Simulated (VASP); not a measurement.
A run of VASP 6.6.1 is set up as follows.

The input INCAR:

```
ALGO = Normal
EDIFF = 1E-8
ENCUT = 520
GGA = PE
ISIF = 2
ISMEAR = -1
ISPIN = 2
LASPH = T
LCHARG = F
LEFG = T
LMAXMIX = 4
LORBIT = 11
LREAL = F
LWAVE = F
MAGMOM = 0 3 0 0 0
NBANDS = 30
NELM = 150
PREC = Accurate
SIGMA = 0.03
```

File KPOINTS:

```
k-points
0
Gamma
  7 7 7
```

The input POSCAR:

```
BaFeO3
1.0
    4.0200000000      0.0000000000      0.0000000000
    0.0000000000      4.0200000000      0.0000000000
    0.0000000000      0.0000000000      4.0200000000
Ba Fe O
1 1 3
Direct
    0.0000000000      0.0000000000      0.0000000000
    0.5000000000      0.5000000000      0.5000000000
    0.5000000000      0.5000000000      0.0000000000
    0.0000000000      0.5000000000      0.5000000000
    0.5000000000      0.0000000000      0.5000000000
```

Potentials or basis: VASP PAW PBE potentials, release 64 (Ba_sv, Fe, O).

Run with:

```bash
$ cat potpaw_PBE.64/Ba_sv/POTCAR potpaw_PBE.64/Fe/POTCAR potpaw_PBE.64/O/POTCAR > POTCAR
$ mpirun -np 1 vasp_std > vasp.out
```

(1) What does it give for the pressure?

(2) Predict the net moment.

## Answers

(1) -4.3 GPa.

(2) 3.86 μB per cell.

Caveat: a cell with one magnetic atom can't hold antiferromagnetic order, which such compounds often take.

Timing: the VASP run behind this (5 atoms in its input) took 52 s of wall time on one MPI rank of Intel Xeon 6975P-C (Granite Rapids). The host was shared with other jobs, which can slow a run.
